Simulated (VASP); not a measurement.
# Zn2SeS (P1) in VASP: single point with r2SCAN

Aim: the single point of Zn2SeS with r2SCAN.

Program: VASP 6.6.1. These are calculated values, not measurements. Logs are shortened: lines on timing, memory, paths and dates and some standing lists are left out, and cuts for length are marked.

## 1. The cell of the first run

The typed cell holds 4 atoms: a = 6.771 Å, b = 6.771 Å, c = 6.771 Å, α = 33.54°, β = 33.54°, γ = 33.54°.

## 2. Single point, r2SCAN

File POSCAR:

```
Zn2SeS
1.0
    1.9537500000      1.1280000000      6.3836500000
   -1.9537500000      1.1280000000      6.3836500000
    0.0000000000     -2.2560000000      6.3836500000
Zn Se S
2 1 1
Direct
    0.9973500000      0.0069700000      0.0017900000
    0.5040700000      0.4941500000      0.4925600000
    0.6249400000      0.6218200000      0.6280900000
    0.1221800000      0.1241800000      0.1250200000
```

File INCAR.step1:

```
ALGO = Normal
EDIFF = 1E-5
ENCUT = 550
GGA = PE
GGA_COMPAT = F
ISMEAR = 0
LASPH = T
LCHARG = F
LREAL = F
LWAVE = T
NBANDS = 26
NELM = 120
PREC = Accurate
SIGMA = 0.01
```

File INCAR.step2:

```
ALGO = Normal
EDIFF = 1E-6
ENCUT = 550
GGA_COMPAT = F
ISIF = 2
ISMEAR = 0
ISTART = 1
LASPH = T
LCHARG = F
LMIXTAU = T
LREAL = F
LWAVE = F
METAGGA = R2SCAN
NBANDS = 26
NELM = 120
PREC = Accurate
SIGMA = 0.01
```

File KPOINTS:

```
k-points
0
Gamma
  3 3 3
```

Potentials or basis: VASP PAW PBE potentials, release 64 (Zn, Se, S).

Command:

```sh
cat potpaw_PBE.64/Zn/POTCAR potpaw_PBE.64/Se/POTCAR potpaw_PBE.64/S/POTCAR > POTCAR
cp INCAR.step1 INCAR
mpirun -np 1 vasp_std > vasp.out
cp INCAR.step2 INCAR
mpirun -np 1 vasp_std > vasp.out
```

OUTCAR:

```text
EDIFF = 1E-6
   ENCUT = 550
   ISIF = 2
   ISMEAR = 0
   ISTART = 1
   LASPH = T
   LREAL = F
   METAGGA = R2SCAN
   NELM = 120
   PREC = Accurate

 ion  position               nearest neighbor table
   1  0.997  0.007  0.002-   4 2.33   3 2.38   3 2.42   3 2.42
   2  0.504  0.494  0.493-   4 2.35   4 2.39   4 2.40   3 2.45
   3  0.625  0.622  0.628-   1 2.38   1 2.42   1 2.42   2 2.45
   4  0.122  0.124  0.125-   1 2.33   2 2.35   2 2.39   2 2.40

  LATTYP: Found a trigonal (rhomboedric) cell.
 ALAT       =     6.7705620435
 COS(alpha) =     0.8334596105

  Lattice vectors:

 A1 = (   1.9537500000,   1.1280000000,   6.3836500000)
 A2 = (  -1.9537500000,   1.1280000000,   6.3836500000)
 A3 = (   0.0000000000,  -2.2560000000,   6.3836500000)

Analysis of symmetry for initial positions (statically):
=====================================================================
 Subroutine PRICEL returns:
 Original cell was already a primitive cell.

 Routine SETGRP: Setting up the symmetry group for a
 trigonal (rhombohedral) supercell.

 Subroutine GETGRP returns: Found  1 space group operations
 (whereof  1 operations were pure point group operations)
 out of a pool of 12 trial point group operations.

The static configuration has the point symmetry C_1 .

Analysis of symmetry for dynamics (positions and initial velocities):
=====================================================================
 Subroutine PRICEL returns:
 Original cell was already a primitive cell.

 Routine SETGRP: Setting up the symmetry group for a
 trigonal (rhombohedral) supercell.

 Subroutine GETGRP returns: Found  1 space group operations
 (whereof  1 operations were pure point group operations)
 out of a pool of 12 trial point group operations.

The dynamic configuration has the point symmetry C_1 .

 Subroutine INISYM returns: Found  1 space group operations
 (whereof  1 operations are pure point group operations),
 and found     1 'primitive' translations

----------------------------------------------------------------------------------------

                                     Primitive cell

  volume of cell :      84.4109

  direct lattice vectors                    reciprocal lattice vectors
     1.953750000  1.128000000  6.383650000     0.255918106  0.147754137  0.052216731
    -1.953750000  1.128000000  6.383650000    -0.255918106  0.147754137  0.052216731
     0.000000000 -2.256000000  6.383650000     0.000000000 -0.295508274  0.052216731

  length of vectors
     6.770562044  6.770562044  6.770562999     0.300086569  0.300086569  0.300086199

  position of ions in fractional coordinates (direct lattice)
     0.997350000  0.006970000  0.001790000
     0.504070000  0.494150000  0.492560000
     0.624940000  0.621820000  0.628090000
     0.122180000  0.124180000  0.125020000

  ion indices of the primitive-cell ions
   primitive index   ion index
                 1           1
                 2           2
                 3           3
                 4           4

----------------------------------------------------------------------------------------

 KPOINTS: k-points

Automatic generation of k-mesh.
 Grid dimensions read from file:
 generate k-points for:    3    3    3

 Generating k-lattice:

  Cartesian coordinates                     Fractional coordinates (reciprocal lattice)
     0.085306035  0.049251379  0.017405577     0.333333333 -0.000000000  0.000000000
    -0.085306035  0.049251379  0.017405577    -0.000000000  0.333333333  0.000000000
     0.000000000 -0.098502758  0.017405577     0.000000000  0.000000000  0.333333333

  Length of vectors
     0.100028856  0.100028856  0.100028733

  Shift w.r.t. Gamma in fractional coordinates (k-lattice)
     0.000000000  0.000000000  0.000000000

 Subroutine IBZKPT returns following result:
 ===========================================

 Found     14 irreducible k-points:

 Following reciprocal coordinates:
            Coordinates               Weight
  0.000000  0.000000  0.000000      1.000000
  0.333333 -0.000000  0.000000      2.000000
 -0.000000  0.333333  0.000000      2.000000
  0.000000  0.000000  0.333333      2.000000
  0.333333  0.333333  0.000000      2.000000
 -0.333333  0.000000 -0.333333      2.000000
 -0.000000  0.333333  0.333333      2.000000
 -0.333333  0.333333  0.000000      2.000000
  0.333333  0.000000 -0.333333      2.000000
  0.000000 -0.333333  0.333333      2.000000
  0.333333  0.333333  0.333333      2.000000
 -0.333333  0.333333  0.333333      2.000000
  0.333333 -0.333333  0.333333      2.000000
  0.333333  0.333333 -0.333333      2.000000
   k-points           NKPTS =     14   k-points in BZ     NKDIM =     14   number of bands    NBANDS=     26
   number of dos      NEDOS =    301   number of ions     NIONS =      4
   total plane-waves  NPLWV = 157464
   dimension x,y,z NGX =    54 NGY =   54 NGZ =   54
   dimension x,y,z NGXF=   108 NGYF=  108 NGZF=  108
   ions per type =               2   1   1
   NGX,Y,Z   is equivalent  to a cutoff of  13.26, 13.26, 13.26 a.u.
   NGXF,Y,Z  is equivalent  to a cutoff of  26.52, 26.52, 26.52 a.u.
 SYSTEM =  unknown system
   PREC   = accura    normal or accurate (medium, high low for compatibility)
   ISTART =      1    job   : 0-new  1-cont  2-samecut
   ICHARG =      0    charge: 1-file 2-atom 10-const
   ISPIN  =      1    spin polarized calculation?
   LNONCOLLINEAR =      F non collinear calculations
   LSORBIT =      F    spin-orbit coupling
   LASPH  =      T    aspherical Exc in radial PAW
   ENCUT  =  550.0 eV  40.42 Ry    6.36 a.u.  12.95 12.95 12.95*2*pi/ulx,y,z
   NELM   =    120;   NELMIN=  2; NELMDL=  0     # of ELM steps
   EDIFF  = 0.1E-05   stopping-criterion for ELM
   LREAL  =      F    real-space projection
   EDIFFG = 0.1E-04   stopping-criterion for IOM
   NSW    =      0    number of steps for IOM
   IBRION =     -1    ionic relax: 0-MD 1-quasi-New 2-CG
   NFREE  =      0    steps in history (QN), initial steepest desc. (CG)
   ISIF   =      2    stress and relaxation
   ISYM   =      2    0-nonsym 1-usesym 2-fastsym
   POTIM  = 0.5000    time-step for ionic-motion
   TEBEG  =    0.0;   TEEND  =   0.0 temperature during run
   PSTRESS=    0.0 pullay stress
   NELECT =      36.0000    total number of electrons
   NUPDOWN=      -1.0000    fix difference up-down
   EMIN   =  10.00;   EMAX   =-10.00  energy-range for DOS
   EFERMI =   0.00;   METHOD = LEGACY
   ISMEAR =     0;   SIGMA  =   0.01  broadening in eV -4-tet -1-fermi 0-gaus
   EFERMI_NEDOS =   21; number of points for ismear=-14 and -15
   IALGO  =     38    algorithm
   IMIX   =      4    mixing-type and parameters
     AMIX     =   0.40;   BMIX     =  1.00
     AMIX_MAG =   1.60;   BMIX_MAG =  1.00
  volume/ion in A,a.u.               =      21.10       142.41
  Fermi-wavevector in a.u.,A,eV,Ry     =   1.232280  2.328672 20.660649  1.518515
  Thomas-Fermi vector in A             =   2.367057
   LORBIT       =      0    0 simple, 1 ext, 2 COOP (PROOUT), +10 PAW based schemes
   METAGGA = R2SCAN    functional components
   LHFCALC =     F    Hartree Fock is set to
   AEXX    =    0.0000 exact exchange contribution
   IVDW    =     0    specifies the selected vdW correction
   LEPSILON=     F    determine dielectric tensor
   LRPA    =     F    only Hartree local field effects (RPA)
 non-spin polarized calculation
 Gauss-broadening in eV      SIGMA  =   0.01
  energy-cutoff  :      550.00
  volume of cell :       84.41
 maximum number of plane-waves:      2495
 NGX is ok and might be reduce to    54
   NGX = 25   NGY = 25   NGZ = 25

 number of electron      36.0000003 magnetization

 Free energy of the ion-electron system (eV)
  ---------------------------------------------------
  ext. energy  EPLUGINS =         0.00000000
  ---------------------------------------------------
  free energy    TOTEN  =       -43.47453562 eV

  energy without entropy =      -43.47453562  energy(sigma->0) =      -43.47453562

 E-fermi :   1.8616     XC(G=0): -10.1072

 val. band max:        1.7796480263   @ k =   0.0000   0.0000   0.0000
 cond. band min:       3.8573232662   @ k =   0.0000   0.0000   0.0000
 fundamental gap:      2.0776752399
 Fermi energy:         1.8616020757

 k-point     1 :       0.0000    0.0000    0.0000
  band No.  band energies     occupation
      1     -12.0859      2.00000
      2     -11.1873      2.00000
      3      -5.0354      2.00000
      4      -5.0298      2.00000
      5      -5.0143      2.00000
      6      -4.9077      2.00000
[... 18 lines left out ...]
     25       8.8057      0.00000
     26      10.8960      0.00000

 k-point     2 :       0.3333   -0.0000    0.0000
  band No.  band energies     occupation
      1     -11.4569      2.00000
      2     -10.9610      2.00000
      3      -4.9878      2.00000
      4      -4.9030      2.00000
      5      -4.8901      2.00000
      6      -4.8741      2.00000
[... 18 lines left out ...]
     25      10.7779      0.00000
     26      10.9796      0.00000

 k-point     3 :      -0.0000    0.3333    0.0000
  band No.  band energies     occupation
      1     -11.4560      2.00000
      2     -10.9614      2.00000
      3      -4.9917      2.00000
      4      -4.8991      2.00000
      5      -4.8934      2.00000
      6      -4.8769      2.00000
[... 18 lines left out ...]
     25      10.7673      0.00000
     26      10.9726      0.00000

 k-point     4 :       0.0000    0.0000    0.3333
  band No.  band energies     occupation
      1     -11.4589      2.00000
      2     -10.9643      2.00000
      3      -4.9944      2.00000
      4      -4.9127      2.00000
      5      -4.8984      2.00000
      6      -4.8653      2.00000
[... 18 lines left out ...]
     25      10.7597      0.00000
     26      11.0143      0.00000
[... 206 lines left out ...]
      1     -11.2462      2.00000
      2     -11.1884      2.00000
      3      -5.0242      2.00000
      4      -4.9024      2.00000
      5      -4.8837      2.00000
      6      -4.8194      2.00000
[... 18 lines left out ...]
     25      11.5361      0.00000
     26      11.7872      0.00000

 k-point    13 :       0.3333   -0.3333    0.3333
  band No.  band energies     occupation
      1     -11.2396      2.00000
      2     -11.1944      2.00000
      3      -5.0280      2.00000
      4      -4.8981      2.00000
      5      -4.8923      2.00000
      6      -4.8131      2.00000
[... 18 lines left out ...]
     25      11.5310      0.00000
     26      11.7962      0.00000

 k-point    14 :       0.3333    0.3333   -0.3333
  band No.  band energies     occupation
      1     -11.2445      2.00000
      2     -11.1955      2.00000
      3      -5.0266      2.00000
      4      -4.9119      2.00000
      5      -4.9022      2.00000
      6      -4.8077      2.00000
[... 18 lines left out ...]
     25      11.5267      0.00000
     26      11.8070      0.00000

------------------------ aborting loop because EDIFF is reached ----------------------------------------

  FORCE on cell =-STRESS in cart. coord.  units (eV):
  Direction    XX          YY          ZZ          XY          YZ          ZX
  --------------------------------------------------------------------------------------
  -------------------------------------------------------------------------------------
  Total        0.9319177      0.6775233     -0.1690969     -0.0788859     -0.0963437      0.0511009
  in kB       17.6884482     12.8598650     -3.2095763     -1.4973091     -1.8286708      0.9699309
  external PRESSURE =       9.1129123 kB  Pullay stress =       0.0000000 kB

 VOLUME and BASIS-vectors are now :
 -----------------------------------------------------------------------------
  energy-cutoff  :      550.00
  volume of cell :       84.41
      direct lattice vectors                 reciprocal lattice vectors
     1.953750000  1.128000000  6.383650000     0.255918106  0.147754137  0.052216731
    -1.953750000  1.128000000  6.383650000    -0.255918106  0.147754137  0.052216731
     0.000000000 -2.256000000  6.383650000     0.000000000 -0.295508274  0.052216731

 POSITION                                       TOTAL-FORCE (eV/Angst)
 -----------------------------------------------------------------------------------
      1.93495      1.12883      6.42265         0.170467     -0.083070      0.217947
      0.01938      0.01478      9.51662        -0.111049     -0.088461     -0.075780
      0.00610     -0.01063     11.96839        -0.177486      0.088560     -0.279289
     -0.00391     -0.00415      2.37076         0.118068      0.082972      0.137122
 -----------------------------------------------------------------------------------
    total drift:                                0.000724      0.000672      0.006795

  FREE ENERGIE OF THE ION-ELECTRON SYSTEM (eV)
  ---------------------------------------------------
  free  energy   TOTEN  =       -43.4745356187 eV

  energy  without entropy=      -43.4745356187  energy(sigma->0) =      -43.47453562
```

Run time: 6.7 min. Hardware: 1 thread of Intel Xeon Platinum 8488C (Sapphire Rapids), shared host; peak memory 0.42 GiB.

What came out:

```yaml
Free_energy: -43.4745 eV
Pressure: 0.9 GPa
Largest_force: 0.343 eV/Å
Band_gap_on_the_k_mesh: 2.08 eV, direct
```

Forces in eV/Å, atoms in the order of the input:
```
Zn   0.170 -0.083  0.218
Zn  -0.111 -0.088 -0.076
Se  -0.177  0.089 -0.279
S    0.118  0.083  0.137
```

Stress tensor (GPa, compression positive):
```
 1.77 -0.15  0.10
-0.15  1.29 -0.18
 0.10 -0.18 -0.32
```

Caveat: the k points lie up to 0.63 Å⁻¹ apart; the PAW data sets were made with another functional, which shifts forces and pressure a little.
